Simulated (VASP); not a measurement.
## BaO: what moves the LDA gap besides the functional

How far does the LDA gap of BaO depend on mesh and cell? The starting structure is a computed structure from the Materials Project. Cell and atoms stay as given unless a step says otherwise.

Method: Kohn-Sham DFT with plane waves and PAW; LDA, in VASP 6.6.1.

### 1. The structure

It takes space group Fm-3m (No. 225, cubic). Conventional cell: a = 5.581 Å, b = 5.581 Å, c = 5.581 Å, α = 90.00°, β = 90.00°, γ = 90.00°. Nearest to Ba lie 6 O at 2.79 Å. Nearest to O lie 6 Ba at 2.79 Å. Farther neighbours and most contacts between anions are not listed.

Structure file:

```cif
data_structure
_symmetry_space_group_name_H-M 'P 1'
_symmetry_Int_Tables_number 1
_cell_length_a 3.9462
_cell_length_b 3.9462
_cell_length_c 3.9462
_cell_angle_alpha 60.000
_cell_angle_beta 60.000
_cell_angle_gamma 60.000
_cell_volume 43.45
loop_
_atom_site_label
_atom_site_type_symbol
_atom_site_fract_x
_atom_site_fract_y
_atom_site_fract_z
_atom_site_occupancy
Ba1 Ba 0.00000 0.00000 0.00000 1
O2 O 0.50000 0.50000 0.50000 1
```

### 2. Reference bands

INCAR reads:

```
SYSTEM = BaO
PREC = Accurate
ENCUT = 460
EDIFF = 1E-06
NELM = 100
ISMEAR = 0
SIGMA = 0.03
LREAL = .FALSE.
ALGO = Normal
GGA = CA
NBANDS = 20
LORBIT = 11
LWAVE = .FALSE.
LCHARG = .FALSE.
KPAR = 4
LASPH = .TRUE.
```

POSCAR reads:

```
BaO
1.0
    0.0000000000      2.7903917095      2.7903917095
    2.7903917095      0.0000000000      2.7903917095
    2.7903917095      2.7903917095      0.0000000000
Ba O
1 1
Direct
    0.0000000000      0.0000000000      0.0000000000
    0.5000000000      0.5000000000      0.5000000000
```

KPOINTS reads:

```
Automatic mesh
0
Gamma
6 6 6
0 0 0
```

KPOINTS_OPT reads:

```
Line mode
10
Line-mode
Reciprocal
  0.00000000   0.00000000   0.00000000 GAMMA
  0.50000000   0.00000000   0.50000000 X

  0.50000000   0.00000000   0.50000000 X
  0.50000000   0.25000000   0.75000000 W

  0.50000000   0.25000000   0.75000000 W
  0.37500000   0.37500000   0.75000000 K

  0.37500000   0.37500000   0.75000000 K
  0.00000000   0.00000000   0.00000000 GAMMA

  0.00000000   0.00000000   0.00000000 GAMMA
  0.50000000   0.50000000   0.50000000 L

  0.50000000   0.50000000   0.50000000 L
  0.62500000   0.25000000   0.62500000 U

  0.62500000   0.25000000   0.62500000 U
  0.50000000   0.25000000   0.75000000 W

  0.50000000   0.25000000   0.75000000 W
  0.50000000   0.50000000   0.50000000 L

  0.50000000   0.50000000   0.50000000 L
  0.37500000   0.37500000   0.75000000 K

  0.62500000   0.25000000   0.62500000 U
  0.50000000   0.00000000   0.50000000 X
```

The projector-augmented-wave data sets are Ba_sv and O (LDA family, release 64).

Run with:

```console
mpirun -np 4 vasp_std
```

What it wrote:

```text
[banner, memory and clock lines left out]
running    4 mpi-ranks, on    1 nodes
 distrk:  each k-point on    1 cores,    4 groups
 distr:  one band on    1 cores,    1 groups

 POSCAR found type information on POSCAR BaO
 POSCAR found :  2 types and       2 ions
 LDA part: xc-table for (Slater(with rela. corr.)+CA(PZ))
 , standard interpolation
 POSCAR, INCAR and KPOINTS ok, starting setup
 FFT: planning ... GRIDC
 FFT: planning ... GRID_SOFT
 FFT: planning ... GRID
 WAVECAR not read
 entering main loop
       N       E                     dE             d eps       ncg     rms          rms(c)
DAV:   1     0.649464541198E+02    0.64946E+02   -0.70511E+03   640   0.679E+02
DAV:   2    -0.126187307075E+02   -0.77565E+02   -0.71138E+02   808   0.165E+02
DAV:   3    -0.156054361893E+02   -0.29867E+01   -0.29631E+01   792   0.282E+01
DAV:   4    -0.156412212069E+02   -0.35785E-01   -0.35775E-01   752   0.304E+00
DAV:   5    -0.156417938280E+02   -0.57262E-03   -0.57261E-03   780   0.338E-01    0.926E+00
DAV:   6    -0.134391010790E+02    0.22027E+01   -0.45529E+00   700   0.157E+01    0.628E+00
DAV:   7    -0.131516737280E+02    0.28743E+00   -0.41389E-01   720   0.456E+00    0.221E+00
DAV:   8    -0.130875821048E+02    0.64092E-01   -0.13066E-01   792   0.256E+00    0.508E-01
DAV:   9    -0.130843050588E+02    0.32770E-02   -0.65520E-03   760   0.642E-01    0.193E-01
DAV:  10    -0.130843387809E+02   -0.33722E-04   -0.12644E-03   728   0.228E-01    0.882E-02
DAV:  11    -0.130842969279E+02    0.41853E-04   -0.23008E-04   776   0.101E-01    0.301E-02
DAV:  12    -0.130842895718E+02    0.73561E-05   -0.15123E-05   732   0.245E-02    0.812E-03
DAV:  13    -0.130842883872E+02    0.11846E-05   -0.17546E-06   752   0.955E-03    0.127E-03
DAV:  14    -0.130842884424E+02   -0.55222E-07   -0.15172E-07   396   0.266E-03
   1 F= -.13084288E+02 E0= -.13084288E+02  d E =-.124072E-11
 Start KPOINTS_OPT (optional k-point list driver)
k-point batch [1-16\100]
       N       E                     dE             ncg
DAV:   1    -0.773599496148E+03   -0.64619E+04      640
DAV:   2    -0.195739071318E+04   -0.11838E+04      828
DAV:   3    -0.201055204025E+04   -0.53161E+02      792
DAV:   4    -0.201119274399E+04   -0.64070E+00      816
DAV:   5    -0.201120169162E+04   -0.89476E-02      756
DAV:   6    -0.201120186980E+04   -0.17817E-03      852
DAV:   7    -0.201120187239E+04   -0.25955E-05      692
DAV:   8    -0.201120187246E+04   -0.66688E-07      512
[...]
k-point batch [97-100\100]
       N       E                     dE             ncg
DAV:   1     0.624264938315E+04   -0.24022E+04      160
DAV:   2     0.595827242020E+04   -0.28438E+03      208
DAV:   3     0.594574652860E+04   -0.12526E+02      200
DAV:   4     0.594559812707E+04   -0.14840E+00      196
DAV:   5     0.594559659563E+04   -0.15314E-02      204
DAV:   6     0.594559657772E+04   -0.17917E-04      200
DAV:   7     0.594559657748E+04   -0.23713E-06      180
```

The job ended after 9.2 s (4 MPI ranks of Intel Xeon Platinum 8488C (Sapphire Rapids), shared host; peak memory 0.57 GiB; 29 s of CPU time).

The logs omit lines about the potential files and the build; timing stands in the text.

Parts of OUTCAR (step 2):

```text
ion  position               nearest neighbor table
   1  0.000  0.000  0.000-   2 2.79   2 2.79   2 2.79   2 2.79   2 2.79   2 2.79
   2  0.500  0.500  0.500-   1 2.79   1 2.79   1 2.79   1 2.79   1 2.79   1 2.79

  LATTYP: Found a face centered cubic cell.
 ALAT       =     5.5807834190

 Subroutine GETGRP returns: Found 48 space group operations
 (whereof 48 operations were pure point group operations)

The static configuration has the point symmetry O_h .

 Found     16 irreducible k-points:

   k-points           NKPTS =     16   k-points in BZ     NKDIM =     16   number of bands    NBANDS=     20

   dimension x,y,z NGX =    28 NGY =   28 NGZ =   28
   dimension x,y,z NGXF=    56 NGYF=   56 NGZF=   56

   ENCUT  =  460.0 eV  33.81 Ry    5.81 a.u.   6.90  6.90  6.90*2*pi/ulx,y,z

   NELECT =      16.0000    total number of electrons

 k-points in reciprocal lattice and weights: Automatic mesh
   0.00000000  0.00000000  0.00000000       0.005
   0.16666667  0.00000000  0.00000000       0.037
   0.33333333  0.00000000  0.00000000       0.037
   0.50000000  0.00000000  0.00000000       0.019
   0.16666667  0.16666667  0.00000000       0.028
   0.33333333  0.16666667  0.00000000       0.111
   0.50000000  0.16666667  0.00000000       0.111
  -0.33333333  0.16666667  0.00000000       0.111
  -0.16666667  0.16666667  0.00000000       0.056
[...]
-0.33333333  0.33333333  0.16666667       0.111
  -0.33333333  0.50000000  0.16666667       0.056

 average (electrostatic) potential at core
       1 -35.4372       2 -72.1659

 E-fermi :   1.5032

 k-point     1 :       0.0000    0.0000    0.0000
  band No.  band energies     occupation
    ...
      4      -8.9249      2.00000
      5      -8.9249      2.00000
      6       1.0693      2.00000
      7       1.0693      2.00000
      8       1.0693      2.00000
      9       4.6106      0.00000
     10       5.9921      0.00000
     11       5.9921      0.00000
     12       5.9921      0.00000
     13       8.2498      0.00000
    ...

 k-point     2 :       0.1667    0.0000    0.0000
  band No.  band energies     occupation
    ...
      4      -8.9557      2.00000
      5      -8.9557      2.00000
      6       0.5102      2.00000
      7       0.7448      2.00000
      8       0.7448      2.00000
      9       5.5966      0.00000
     10       5.9084      0.00000
     11       6.4925      0.00000
     12       6.4925      0.00000
     13       8.9126      0.00000
    ...

 k-point     3 :       0.3333    0.0000    0.0000
  band No.  band energies     occupation
    ...
      4      -9.0154      2.00000
      5      -9.0154      2.00000
      6      -0.2881      2.00000
      7       0.1978      2.00000
      8       0.1978      2.00000
      9       5.8890      0.00000
     10       7.6963      0.00000
     11       7.6963      0.00000
     12       7.9563      0.00000
     13      10.4057      0.00000
    ...

  Total       -1.2002048     -1.2002048     -1.2002048     -0.0000000      0.0000000     -0.0000000
  in kB      -44.2527678    -44.2527678    -44.2527678     -0.0000000      0.0000000     -0.0000000
  external PRESSURE =     -44.2527678 kB  Pullay stress =       0.0000000 kB

  energy-cutoff  :      460.00
  volume of cell :       43.45
      direct lattice vectors                 reciprocal lattice vectors
     0.000000000  2.790391710  2.790391710    -0.179186312  0.179186312  0.179186312
     2.790391710  0.000000000  2.790391710     0.179186312 -0.179186312  0.179186312
     2.790391710  2.790391710  0.000000000     0.179186312  0.179186312 -0.179186312

 POSITION                                       TOTAL-FORCE (eV/Angst)
 -----------------------------------------------------------------------------------
      0.00000      0.00000      0.00000        -0.000000     -0.000000     -0.000000
      2.79039      2.79039      2.79039         0.000000      0.000000      0.000000
 -----------------------------------------------------------------------------------
    total drift:                                0.000000      0.000000      0.000000

  FREE ENERGIE OF THE ION-ELECTRON SYSTEM (eV)
  ---------------------------------------------------
  free  energy   TOTEN  =       -13.0842884424 eV

  energy  without entropy=      -13.0842884424  energy(sigma->0) =      -13.08428844

 total charge
# of ion       s       p       d       tot
------------------------------------------
    1        2.014   5.608   0.330   7.953
    2        1.555   3.351   0.000   4.905
--------------------------------------------------
tot          3.569   8.959   0.330  12.858

[... 3 further parts left out ...]
```

At this level the cell is under a tension of 4.4 GPa, so at these settings it is away from equilibrium.

The reference gap is 1.904 eV.

### 3. Bands with cell and atoms relaxed by LDA

Against step 2 the input has another starting structure. The cell comes from a relaxation at this level, not shown (41.15 Å³).

INCAR is that of step 2.

POSCAR reads:

```
BaO
1.0
    0.0000000000      2.7401101679      2.7401101679
    2.7401101679      0.0000000000      2.7401101679
    2.7401101679      2.7401101679      0.0000000000
Ba O
1 1
Direct
    0.0000000000      0.0000000000      0.0000000000
    0.5000000000      0.5000000000      0.5000000000
```

KPOINTS is that of step 2.

KPOINTS_OPT is that of step 2.

Run with:

```console
mpirun -np 4 vasp_std
```

What it wrote:

```text
[... set-up lines as in an earlier step ...]
 entering main loop
       N       E                     dE             d eps       ncg     rms          rms(c)
DAV:   1     0.683450310357E+02    0.68345E+02   -0.71297E+03   640   0.680E+02
DAV:   2    -0.122635189882E+02   -0.80609E+02   -0.73242E+02   852   0.165E+02
DAV:   3    -0.156558907954E+02   -0.33924E+01   -0.33648E+01   788   0.305E+01
DAV:   4    -0.156929908135E+02   -0.37100E-01   -0.37087E-01   764   0.344E+00
[...]
DAV:  11    -0.131140604408E+02    0.44136E-04   -0.21863E-04   724   0.101E-01    0.291E-02
DAV:  12    -0.131140549938E+02    0.54470E-05   -0.11407E-05   756   0.218E-02    0.606E-03
DAV:  13    -0.131140542594E+02    0.73437E-06   -0.11143E-06   700   0.854E-03
   1 F= -.13114054E+02 E0= -.13114054E+02  d E =-.197127E-21
 Start KPOINTS_OPT (optional k-point list driver)
k-point batch [1-16\100]
       N       E                     dE             ncg
DAV:   1    -0.719470602036E+03   -0.66330E+04      640
DAV:   2    -0.187603415192E+04   -0.11566E+04      820
DAV:   3    -0.192538247182E+04   -0.49348E+02      804
DAV:   4    -0.192588881679E+04   -0.50634E+00      824
DAV:   5    -0.192589495711E+04   -0.61403E-02      792
DAV:   6    -0.192589505792E+04   -0.10081E-03      824
DAV:   7    -0.192589505998E+04   -0.20584E-05      708
DAV:   8    -0.192589506003E+04   -0.51059E-07      504
[...]
k-point batch [97-100\100]
       N       E                     dE             ncg
DAV:   1     0.631968865196E+04   -0.25245E+04      160
DAV:   2     0.604104689066E+04   -0.27864E+03      216
DAV:   3     0.603041490309E+04   -0.10632E+02      216
DAV:   4     0.603029547159E+04   -0.11943E+00      204
DAV:   5     0.603029444382E+04   -0.10278E-02      188
DAV:   6     0.603029443215E+04   -0.11664E-04      220
DAV:   7     0.603029443199E+04   -0.15978E-06      156
```

Run time: 9.6 s. Hardware: 4 MPI ranks; peak memory 0.58 GiB.

From OUTCAR (step 3):

```text
  Total       -0.0906012     -0.0906012     -0.0906012     -0.0000000     -0.0000000      0.0000000
  in kB       -3.5278529     -3.5278529     -3.5278529     -0.0000000     -0.0000000      0.0000000
  external PRESSURE =      -3.5278529 kB  Pullay stress =       0.0000000 kB

 POSITION                                       TOTAL-FORCE (eV/Angst)
 -----------------------------------------------------------------------------------
      0.00000      0.00000      0.00000        -0.000000     -0.000000     -0.000000
      2.74011      2.74011      2.74011         0.000000      0.000000      0.000000
 -----------------------------------------------------------------------------------
    total drift:                                0.000000      0.000000      0.000000

  FREE ENERGIE OF THE ION-ELECTRON SYSTEM (eV)
  ---------------------------------------------------
  free  energy   TOTEN  =       -13.1140542594 eV

  energy  without entropy=      -13.1140542594  energy(sigma->0) =      -13.11405426

[... 1 part as in an earlier step ...]

[... 2 further parts left out ...]
[key lines of the parts left out:]
E-fermi :   1.9634
```

With cell and atoms relaxed by LDA the gap is 1.703 eV, -0.201 eV from the reference.

### 4. Bands with a 10×10×10 mesh

Against step 2 the input has a 10×10×10 mesh.

INCAR is that of step 3.

POSCAR reads:

```
BaO
1.0
    0.0000000000      2.7903917095      2.7903917095
    2.7903917095      0.0000000000      2.7903917095
    2.7903917095      2.7903917095      0.0000000000
Ba O
1 1
Direct
    0.0000000000      0.0000000000      0.0000000000
    0.5000000000      0.5000000000      0.5000000000
```

KPOINTS reads:

```
Automatic mesh
0
Gamma
10 10 10
0 0 0
```

KPOINTS_OPT is that of step 3.

Run with:

```console
mpirun -np 4 vasp_std
```

What it wrote:

```text
[... set-up lines as in an earlier step ...]
 entering main loop
       N       E                     dE             d eps       ncg     rms          rms(c)
DAV:   1     0.628937196770E+02    0.62894E+02   -0.70495E+03  1880   0.677E+02
DAV:   2    -0.126591489521E+02   -0.75553E+02   -0.69863E+02  2488   0.162E+02
DAV:   3    -0.156058598639E+02   -0.29467E+01   -0.29237E+01  2372   0.282E+01
DAV:   4    -0.156409404770E+02   -0.35081E-01   -0.35069E-01  2300   0.314E+00
[...]
DAV:  12    -0.130842238360E+02    0.77987E-05   -0.14249E-05  2116   0.241E-02    0.783E-03
DAV:  13    -0.130842227046E+02    0.11314E-05   -0.15925E-06  2168   0.919E-03    0.131E-03
DAV:  14    -0.130842227602E+02   -0.55652E-07   -0.14069E-07  1120   0.254E-03
   1 F= -.13084223E+02 E0= -.13084223E+02  d E =-.235056E-12
 Start KPOINTS_OPT (optional k-point list driver)
k-point batch [1-47\100]
       N       E                     dE             ncg
DAV:   1    -0.241213010274E+04   -0.20753E+05     1880
DAV:   2    -0.581767055084E+04   -0.34055E+04     2444
DAV:   3    -0.595322742534E+04   -0.13556E+03     2376
DAV:   4    -0.595481614016E+04   -0.15887E+01     2308
DAV:   5    -0.595484155988E+04   -0.25420E-01     2256
DAV:   6    -0.595484206698E+04   -0.50710E-03     2356
DAV:   7    -0.595484207840E+04   -0.11425E-04     2124
DAV:   8    -0.595484207866E+04   -0.25636E-06     1408
[...]
k-point batch [95-100\100]
       N       E                     dE             ncg
DAV:   1     0.216590579486E+05   -0.33880E+04      240
DAV:   2     0.212354805553E+05   -0.42358E+03      312
DAV:   3     0.212198843831E+05   -0.15596E+02      324
DAV:   4     0.212197450946E+05   -0.13929E+00      292
DAV:   5     0.212197438133E+05   -0.12813E-02      296
DAV:   6     0.212197437976E+05   -0.15673E-04      312
DAV:   7     0.212197437974E+05   -0.22602E-06      248
```

Wall time 13 s (4 MPI ranks); peak memory 0.67 GiB.

From OUTCAR (step 4):

```text
  Total       -1.2023164     -1.2023164     -1.2023164      0.0000000     -0.0000000      0.0000000
  in kB      -44.3306238    -44.3306238    -44.3306238      0.0000000     -0.0000000      0.0000000
  external PRESSURE =     -44.3306238 kB  Pullay stress =       0.0000000 kB

 POSITION                                       TOTAL-FORCE (eV/Angst)
 -----------------------------------------------------------------------------------
      0.00000      0.00000      0.00000         0.000000      0.000000      0.000000
      2.79039      2.79039      2.79039        -0.000000     -0.000000     -0.000000
 -----------------------------------------------------------------------------------
    total drift:                                0.000000      0.000000      0.000000

  FREE ENERGIE OF THE ION-ELECTRON SYSTEM (eV)
  ---------------------------------------------------
  free  energy   TOTEN  =       -13.0842227602 eV

  energy  without entropy=      -13.0842227602  energy(sigma->0) =      -13.08422276

[... 1 part as in an earlier step ...]

[... 2 further parts left out ...]
[key lines of the parts left out:]
E-fermi :   1.5032
```

With a 10×10×10 mesh the gap is 1.905 eV, +0.001 eV from the reference.

### 5. The runs compared

```
                          run  gap (eV)  change (eV)  core minutes
                    reference     1.904            -         0.613
cell and atoms relaxed by LDA     1.703       -0.201          0.64
              a 10×10×10 mesh     1.905        0.001         0.853
```

Core minutes are wall time times ranks of the run shown, on a shared host.

### 6. Results

| Item | Value |
| --- | --- |
| reference gap | 1.904 eV |
| gap with cell and atoms relaxed by LDA | 1.703 eV |
| gap with a 10×10×10 mesh | 1.905 eV |

Among the runs that read a gap along the path, the one with cell and atoms relaxed by LDA moves it most, by -0.201 eV. On finer settings it changes by +0.001 eV with a 10×10×10 mesh. The functional's own error isn't tested here. Further runs on this material are not shown.

[Lines on the potential files, build, host, timing and source positions are cut from VASP's logs without a mark.]

[Logs are printed without paths, hosts, clocks, repeated set-up lines and the standing remarks that a program may print on its own settings, such as how far it seeks lower states.]

[Hosts, paths, dates, database ids (printed as entryN), source tags and the programs' standing remarks are cut or masked in the printed files.]
